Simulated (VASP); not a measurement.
# AgI: optical spectrum, part 3 of 3

What does the band structure of AgI give for its optical response? The cell is of the zinc-blende type, one of the forms listed for this formula. The start is a cell from a database of measured crystal structures.

VASP 6.6.1, plane waves and PAW; the level of theory is named at each step.

So far, gap on the k-mesh (eV): step 2 (ground state) 1.34; step 3 (spectrum) 1.34. Also mean electronic dielectric tensor with local fields: step 4 (static response with local fields) 5.36.

The database entry behind the starting cell differs from later determinations by our own check (about 0.3 % short), so it need not match the best structure at ambient conditions.

### Step 5. Spectrum at LDA

This step: LDA; plane waves and PAW (I, Ag) (VASP 6.6.1).

The spectrum is made again with LDA.

File INCAR:

```
SYSTEM = AgI
PREC = Accurate
ENCUT = 400
EDIFF = 1E-07
NELM = 100
ISMEAR = 0
SIGMA = 0.05
LREAL = .FALSE.
ALGO = Normal
GGA = CA
NBANDS = 40
LASPH = .TRUE.
LWAVE = .FALSE.
LCHARG = .FALSE.
KPAR = 4
LOPTICS = .TRUE.
NEDOS = 2000
CSHIFT = 0.1
```

File POSCAR:

```
AgI
1.0
    0.0000000000      3.2365000000      3.2365000000
    3.2365000000      0.0000000000      3.2365000000
    3.2365000000      3.2365000000      0.0000000000
I Ag
1 1
Direct
    0.7500000000      0.7500000000      0.7500000000
    0.0000000000      0.0000000000      0.0000000000
```

File KPOINTS:

```
Automatic mesh
0
Gamma
9 9 9
0 0 0
```

PAW data sets: I and Ag (PBE family, release 64).

The run is started by

```bash
$ mpirun -np 4 vasp_std
```

The program printed:

```text
[banner, memory and clock lines left out]
running    4 mpi-ranks, on    1 nodes
 distrk:  each k-point on    1 cores,    4 groups
 distr:  one band on    1 cores,    1 groups

 POSCAR found type information on POSCAR I Ag
 POSCAR found :  2 types and       2 ions
|                                                                             |
|               ----> ADVICE to this user running VASP <----                  |
|                                                                             |
|     You enforced a specific xc type in the INCAR file but a different       |
|     [... a line on the potential file left out ...]
|     I HOPE YOU KNOW WHAT YOU ARE DOING!                                     |
|                                                                             |

 LDA part: xc-table for (Slater(with rela. corr.)+CA(PZ))
 , standard interpolation
 POSCAR, INCAR and KPOINTS ok, starting setup
 FFT: planning ... GRIDC
 FFT: planning ... GRID_SOFT
 FFT: planning ... GRID
 WAVECAR not read
 entering main loop
       N       E                     dE             d eps       ncg     rms          rms(c)
DAV:   1     0.101210530673E+03    0.10121E+03   -0.54437E+03  2824   0.306E+02
DAV:   2    -0.166883276625E+01   -0.10288E+03   -0.88600E+02  3408   0.101E+02
DAV:   3    -0.628127628545E+01   -0.46124E+01   -0.45649E+01  3496   0.224E+01
DAV:   4    -0.632145762379E+01   -0.40181E-01   -0.40170E-01  3328   0.208E+00
DAV:   5    -0.632222842288E+01   -0.77080E-03   -0.77079E-03  3504   0.283E-01    0.536E+00
DAV:   6    -0.615044197508E+01    0.17179E+00   -0.19686E-01  3320   0.401E+00    0.373E+00
DAV:   7    -0.614485821466E+01    0.55838E-02   -0.12498E-02  3512   0.369E-01    0.198E+00
DAV:   8    -0.614210454214E+01    0.27537E-02   -0.12328E-03  3360   0.115E-01    0.125E-01
DAV:   9    -0.614211475359E+01   -0.10211E-04   -0.84910E-05  3584   0.325E-02    0.710E-02
DAV:  10    -0.614212463297E+01   -0.98794E-05   -0.55874E-06  3376   0.121E-02    0.134E-02
DAV:  11    -0.614212439516E+01    0.23780E-06   -0.12170E-06  3344   0.533E-03    0.587E-03
DAV:  12    -0.614212442391E+01   -0.28749E-07   -0.22742E-08  2808   0.530E-04
   1 F= -.61421244E+01 E0= -.61421244E+01  d E =-.143971E-10
 optical routines
 imaginary and real dielectric function
 recalculating local potential from charge density
 direction            1
 direction            2
 direction            3
```

Wall time 8.8 s (4 MPI ranks of Intel Xeon 6975P-C (Granite Rapids), shared host); peak memory 0.82 GiB.

OUTCAR, selected parts (step 5):

```text
   NELECT =      18.0000    total number of electrons

 E-fermi :   3.1513

 k-point     1 :       0.0000    0.0000    0.0000
  band No.  band energies     occupation
    ...
      5      -0.2163      2.00000
      6      -0.2163      2.00000
      7       2.9519      2.00000
      8       2.9519      2.00000
      9       2.9519      2.00000
     10       4.0298      0.00000
     11       8.5488      0.00000
     12       8.5488      0.00000
     13       8.5488      0.00000
     14      11.5934      0.00000
    ...

  Total       -0.8719615     -0.8719615     -0.8719615      0.0000000     -0.0000000      0.0000000
  in kB      -20.6039768    -20.6039768    -20.6039768      0.0000000     -0.0000000      0.0000000
  external PRESSURE =     -20.6039768 kB  Pullay stress =       0.0000000 kB

 POSITION                                       TOTAL-FORCE (eV/Angst)
 -----------------------------------------------------------------------------------
      4.85475      4.85475      4.85475         0.000000      0.000000      0.000000
      0.00000      0.00000      0.00000        -0.000000     -0.000000     -0.000000
 -----------------------------------------------------------------------------------
    total drift:                                0.000000      0.000000      0.000000

  FREE ENERGIE OF THE ION-ELECTRON SYSTEM (eV)
  ---------------------------------------------------
  free  energy   TOTEN  =        -6.1421244239 eV

  energy  without entropy=       -6.1421244239  energy(sigma->0) =       -6.14212442

 plasma frequency squared (from intraband transitions) (eV^2)
  --------------------------------------------------------------------------------------
       0.000       0.000       0.000
       0.000       0.000      -0.000
      -0.000      -0.000       0.000

[... 8 parts as in an earlier step ...]

[... 8 further parts left out ...]
```

The PAW data sets were made with PBE, though LDA sets exist; this is a small mismatch.

This step gave:

```yaml
free_energy_toten: -6.142 eV
fermi_energy: 3.151 eV
pressure: -2.060 GPa
gap_on_the_k_mesh: 1.078 eV
least_direct_gap_on_the_k_mesh: 1.078 eV
```

The imaginary dielectric function, xx has structure finer than the step of the table below, so its rows give means over 0.5 eV, whole bins alone (the curve runs from 0 to 25.0 eV). Peaks (eV: height): 1.75: 2.52, 3.13: 4.04, 3.61: 4.94, 5.31: 9.12, 6.50: 8.88, 7.64: 6.14.

Absorption under the direct gap is the tail of the CSHIFT broadening, and fine structure depends on the mesh. Table of imaginary dielectric function, xx by photon energy; means over each step:

| photon energy (eV) | imaginary dielectric function, xx |
| --- | --- |
| 0.5 | 0.0797 |
| 1.0 | 0.734 |
| 1.5 | 0.962 |
| 2.0 | 1.42 |
| 2.5 | 1.79 |
| 3.0 | 3.01 |
| 3.5 | 3.55 |
| 4.0 | 3.43 |
| 4.5 | 3.76 |
| 5.0 | 5.59 |
| 5.5 | 7.48 |
| 6.0 | 6.43 |
| 6.5 | 8.32 |
| 7.0 | 6.75 |
| 7.5 | 5.65 |
| 8.0 | 4.09 |
| 8.5 | 2.86 |
| 9.0 | 2.18 |
| 9.5 | 2.54 |
| 10.0 | 1.93 |
| 10.5 | 1.81 |
| 11.0 | 1.28 |
| 11.5 | 1.03 |
| 12.0 | 1.01 |
| 12.5 | 0.923 |
| 13.0 | 0.800 |
| 13.5 | 0.924 |
| 14.0 | 0.896 |
| 14.5 | 1.08 |
| 15.0 | 1.13 |
| 15.5 | 0.815 |
| 16.0 | 0.807 |
| 16.5 | 0.751 |
| 17.0 | 0.601 |
| 17.5 | 0.591 |
| 18.0 | 0.459 |
| 18.5 | 0.506 |
| 19.0 | 0.527 |
| 19.5 | 0.437 |
| 20.0 | 0.458 |
| 20.5 | 0.403 |
| 21.0 | 0.409 |
| 21.5 | 0.342 |
| 22.0 | 0.339 |
| 22.5 | 0.277 |
| 23.0 | 0.307 |
| 23.5 | 0.293 |
| 24.0 | 0.273 |
| 24.5 | 0.286 |

Real dielectric function, xx against photon energy:

photon energy (eV), real dielectric function, xx and a bar from the least value:
```
        0       6.18 #########################
        1       6.90 ###########################
        2       6.37 #########################
        3       7.44 ############################
        4       4.80 #####################
        5       7.95 ##############################
        6       2.98 ###############
        7      -0.43 #####
        8      -2.29 
        9      -0.66 #####
       10      -0.67 #####
       11      -0.47 #####
       12      -0.33 ######
       13       0.13 #######
       14       0.34 ########
       15       0.13 #######
       16       0.28 ########
       17       0.18 #######
       18       0.26 #######
       19       0.26 #######
       20       0.37 ########
       21       0.38 ########
       22       0.42 ########
       23       0.51 ########
       24       0.57 ########
```

### Step 6. Spectrum at PBE+SOC

This step: PBE, spin-orbit coupling; plane waves and PAW (I, Ag) (VASP 6.6.1).

The spectrum is made again with PBE and spin-orbit coupling, on a coarser mesh.

Edit INCAR of step 5 so:

```diff
@@ -9,5 +9,10 @@
 ALGO = Normal
-GGA = CA
-NBANDS = 40
+GGA = PE
+LNONCOLLINEAR = .TRUE.
+MAGMOM = 0 0 0 0 0 0
+NBANDS = 80
+GGA_COMPAT = .FALSE.
 LASPH = .TRUE.
+LSORBIT = .TRUE.
+LMAXMIX = 4
 LWAVE = .FALSE.
```

POSCAR is that of step 5.

File KPOINTS:

```
Automatic mesh
0
Gamma
7 7 7
0 0 0
```

The run is started by

```bash
$ mpirun -np 4 vasp_ncl
```

The program printed:

```text
[... set-up lines as in an earlier step ...]
 entering main loop
       N       E                     dE             d eps       ncg     rms          rms(c)
DAV:   1     0.111832853769E+03    0.11183E+03   -0.52584E+03  4816   0.310E+02
DAV:   2     0.119827127129E+01   -0.11063E+03   -0.94646E+02  5680   0.106E+02
DAV:   3    -0.494180180083E+01   -0.61401E+01   -0.60550E+01  5776   0.266E+01
DAV:   4    -0.500376863929E+01   -0.61967E-01   -0.61935E-01  5704   0.253E+00
DAV:   5    -0.500509720259E+01   -0.13286E-02   -0.13285E-02  5696   0.368E-01    0.661E+00
DAV:   6    -0.491543650278E+01    0.89661E-01   -0.67176E-02  5576   0.282E+00    0.448E+00
DAV:   7    -0.491302496767E+01    0.24115E-02   -0.15660E-02  5864   0.366E-01    0.252E+00
DAV:   8    -0.491286332263E+01    0.16165E-03   -0.13122E-03  5576   0.125E-01    0.785E-01
DAV:   9    -0.491310083454E+01   -0.23751E-03   -0.13339E-04  5680   0.348E-02    0.778E-02
DAV:  10    -0.491317779677E+01   -0.76962E-04   -0.39193E-05  5576   0.225E-02    0.291E-02
DAV:  11    -0.491320083828E+01   -0.23042E-04   -0.72018E-06  5704   0.827E-03    0.159E-02
DAV:  12    -0.491321478954E+01   -0.13951E-04   -0.56288E-06  5384   0.781E-03    0.497E-03
DAV:  13    -0.491321662715E+01   -0.18376E-05   -0.11478E-06  5688   0.417E-03    0.251E-03
DAV:  14    -0.491321676611E+01   -0.13897E-06   -0.10757E-07  5600   0.102E-03    0.126E-03
DAV:  15    -0.491321680182E+01   -0.35703E-07   -0.46083E-08  5456   0.701E-04
   1 F= -.49132168E+01 E0= -.49132168E+01  d E =-.474951E-11  mag=     0.0000    -0.0000    -0.0000
 optical routines
 imaginary and real dielectric function
 recalculating local potential from charge density
 direction            1
 direction            2
 direction            3
```

Wall time 64 s (4 MPI ranks); peak memory 1.8 GiB.

OUTCAR, selected parts (step 6):

```text
   k-points           NKPTS =     30   k-points in BZ     NKDIM =     30   number of bands    NBANDS=     80

   NELECT =      18.0000    total number of electrons

 E-fermi :   3.6785

 k-point     1 :       0.0000    0.0000    0.0000
  band No.  band energies     occupation
    ...
     14       2.8463      1.00000
     15       3.4701      1.00000
     16       3.4701      1.00000
     17       3.4701      1.00000
     18       3.4701      1.00000
     19       4.5866      0.00000
     20       4.5866      0.00000
     21       8.7943      0.00000
     22       8.7943      0.00000
     23       9.0590      0.00000
    ...

  Total        0.8797813      0.8797813      0.8797813      0.0000000      0.0000000      0.0000000
  in kB       20.7887541     20.7887541     20.7887541      0.0000000      0.0000000      0.0000000
  external PRESSURE =      20.7887541 kB  Pullay stress =       0.0000000 kB

  FREE ENERGIE OF THE ION-ELECTRON SYSTEM (eV)
  ---------------------------------------------------
  free  energy   TOTEN  =        -4.9132168018 eV

  energy  without entropy=       -4.9132168018  energy(sigma->0) =       -4.91321680

 plasma frequency squared (from intraband transitions) (eV^2)
  --------------------------------------------------------------------------------------
       0.000       0.000       0.000
       0.000       0.000      -0.000
       0.000       0.000       0.000

 Spin-Orbit-Coupling matrix elements
 Ion:    1  E_soc:     -0.2620742
 Ion:    2  E_soc:     -0.0464145

[... 7 parts as in an earlier step ...]

[... 9 further parts left out ...]
```

This step gave:

- free energy (TOTEN): -4.913 eV
- Fermi energy: 3.679 eV
- pressure: 2.079 GPa
- gap on the k-mesh: 1.116 eV
- least direct gap on the k-mesh: 1.116 eV

On-site spin-orbit energy by atom:

| atom | on-site spin-orbit energy (eV) |
| --- | --- |
| I1 | -0.262 |
| Ag2 | -0.046 |

The imaginary dielectric function, xx has structure finer than the step of the table below, so its rows give means over 1 eV, whole bins alone (the curve runs from 0 to 25.0 eV). Peaks (eV: height): 2.0: 2.35, 2.9: 3.57, 4.2: 4.36, 5.2: 8.19, 5.8: 7.01, 6.4: 9.18, 6.9: 8.19.

Absorption under the direct gap is the tail of the CSHIFT broadening, and fine structure depends on the mesh. Imaginary dielectric function, xx against photon energy; means over each step:

| photon energy (eV) | imaginary dielectric function, xx |
| --- | --- |
| 1 | 0.639 |
| 2 | 1.27 |
| 3 | 2.29 |
| 4 | 3.60 |
| 5 | 5.18 |
| 6 | 6.66 |
| 7 | 6.88 |
| 8 | 4.26 |
| 9 | 2.66 |
| 10 | 2.03 |
| 11 | 1.49 |
| 12 | 1.04 |
| 13 | 0.868 |
| 14 | 0.957 |
| 15 | 1.05 |
| 16 | 0.758 |
| 17 | 0.675 |
| 18 | 0.505 |
| 19 | 0.479 |
| 20 | 0.458 |
| 21 | 0.388 |
| 22 | 0.299 |
| 23 | 0.306 |
| 24 | 0.270 |

The real dielectric function, xx by photon energy:

| photon energy (eV) | real dielectric function, xx |
| --- | --- |
| 0.0 | 5.97 |
| 0.5 | 6.12 |
| 1.0 | 6.88 |
| 1.5 | 6.02 |
| 2.0 | 6.66 |
| 2.5 | 6.11 |
| 3.0 | 5.91 |
| 3.5 | 6.72 |
| 4.0 | 5.60 |
| 4.5 | 5.40 |
| 5.0 | 8.47 |
| 5.5 | 3.37 |
| 6.0 | 3.42 |
| 6.5 | 1.28 |
| 7.0 | -0.209 |
| 7.5 | -1.12 |
| 8.0 | -2.09 |
| 8.5 | -1.40 |
| 9.0 | -0.875 |
| 9.5 | -0.997 |
| 10.0 | -0.713 |
| 10.5 | -0.523 |
| 11.0 | -0.779 |
| 11.5 | -0.434 |
| 12.0 | -0.252 |
| 12.5 | -0.123 |
| 13.0 | 0.231 |
| 13.5 | 0.203 |
| 14.0 | 0.224 |
| 14.5 | 0.411 |
| 15.0 | -0.0136 |
| 15.5 | 0.0533 |
| 16.0 | 0.202 |
| 16.5 | 0.194 |
| 17.0 | 0.114 |
| 17.5 | 0.214 |
| 18.0 | 0.213 |
| 18.5 | 0.329 |
| 19.0 | 0.422 |
| 19.5 | 0.387 |
| 20.0 | 0.302 |
| 20.5 | 0.406 |
| 21.0 | 0.417 |
| 21.5 | 0.403 |
| 22.0 | 0.442 |
| 22.5 | 0.548 |
| 23.0 | 0.472 |
| 23.5 | 0.525 |
| 24.0 | 0.565 |
| 24.5 | 0.544 |

### Step 7. What came out

* PBE, independent particles: eps xx at zero frequency 5.64, centre of weight of eps2 xx, over the range kept, at 8.27 eV, mesh 9×9×9
* LDA, independent particles: eps xx at zero frequency 6.18, centre of weight of eps2 xx, over the range kept, at 8.03 eV, mesh 9×9×9
* PBE with spin-orbit coupling, independent particles: eps xx at zero frequency 5.97, centre of weight of eps2 xx, over the range kept, at 8.17 eV, mesh 7×7×7
* PBE, with local fields: eps 5.36, 5.36, 5.36

Local fields, and the bands above those summed, take the mean static value from 5.64 to 5.36. Excitons and quasiparticle shifts are absent, so the onset can't be set against measurement and its shape can differ.

[Lines on the potential files, build, host, timing and source positions are cut from VASP's logs without a mark.]

[Logs are printed without paths, hosts, clocks, repeated set-up lines and the standing remarks that a program may print on its own settings, such as how far it seeks lower states.]

[Hosts, paths, dates, database ids (printed as entryN), source tags and the programs' standing remarks are cut or masked in the printed files.]
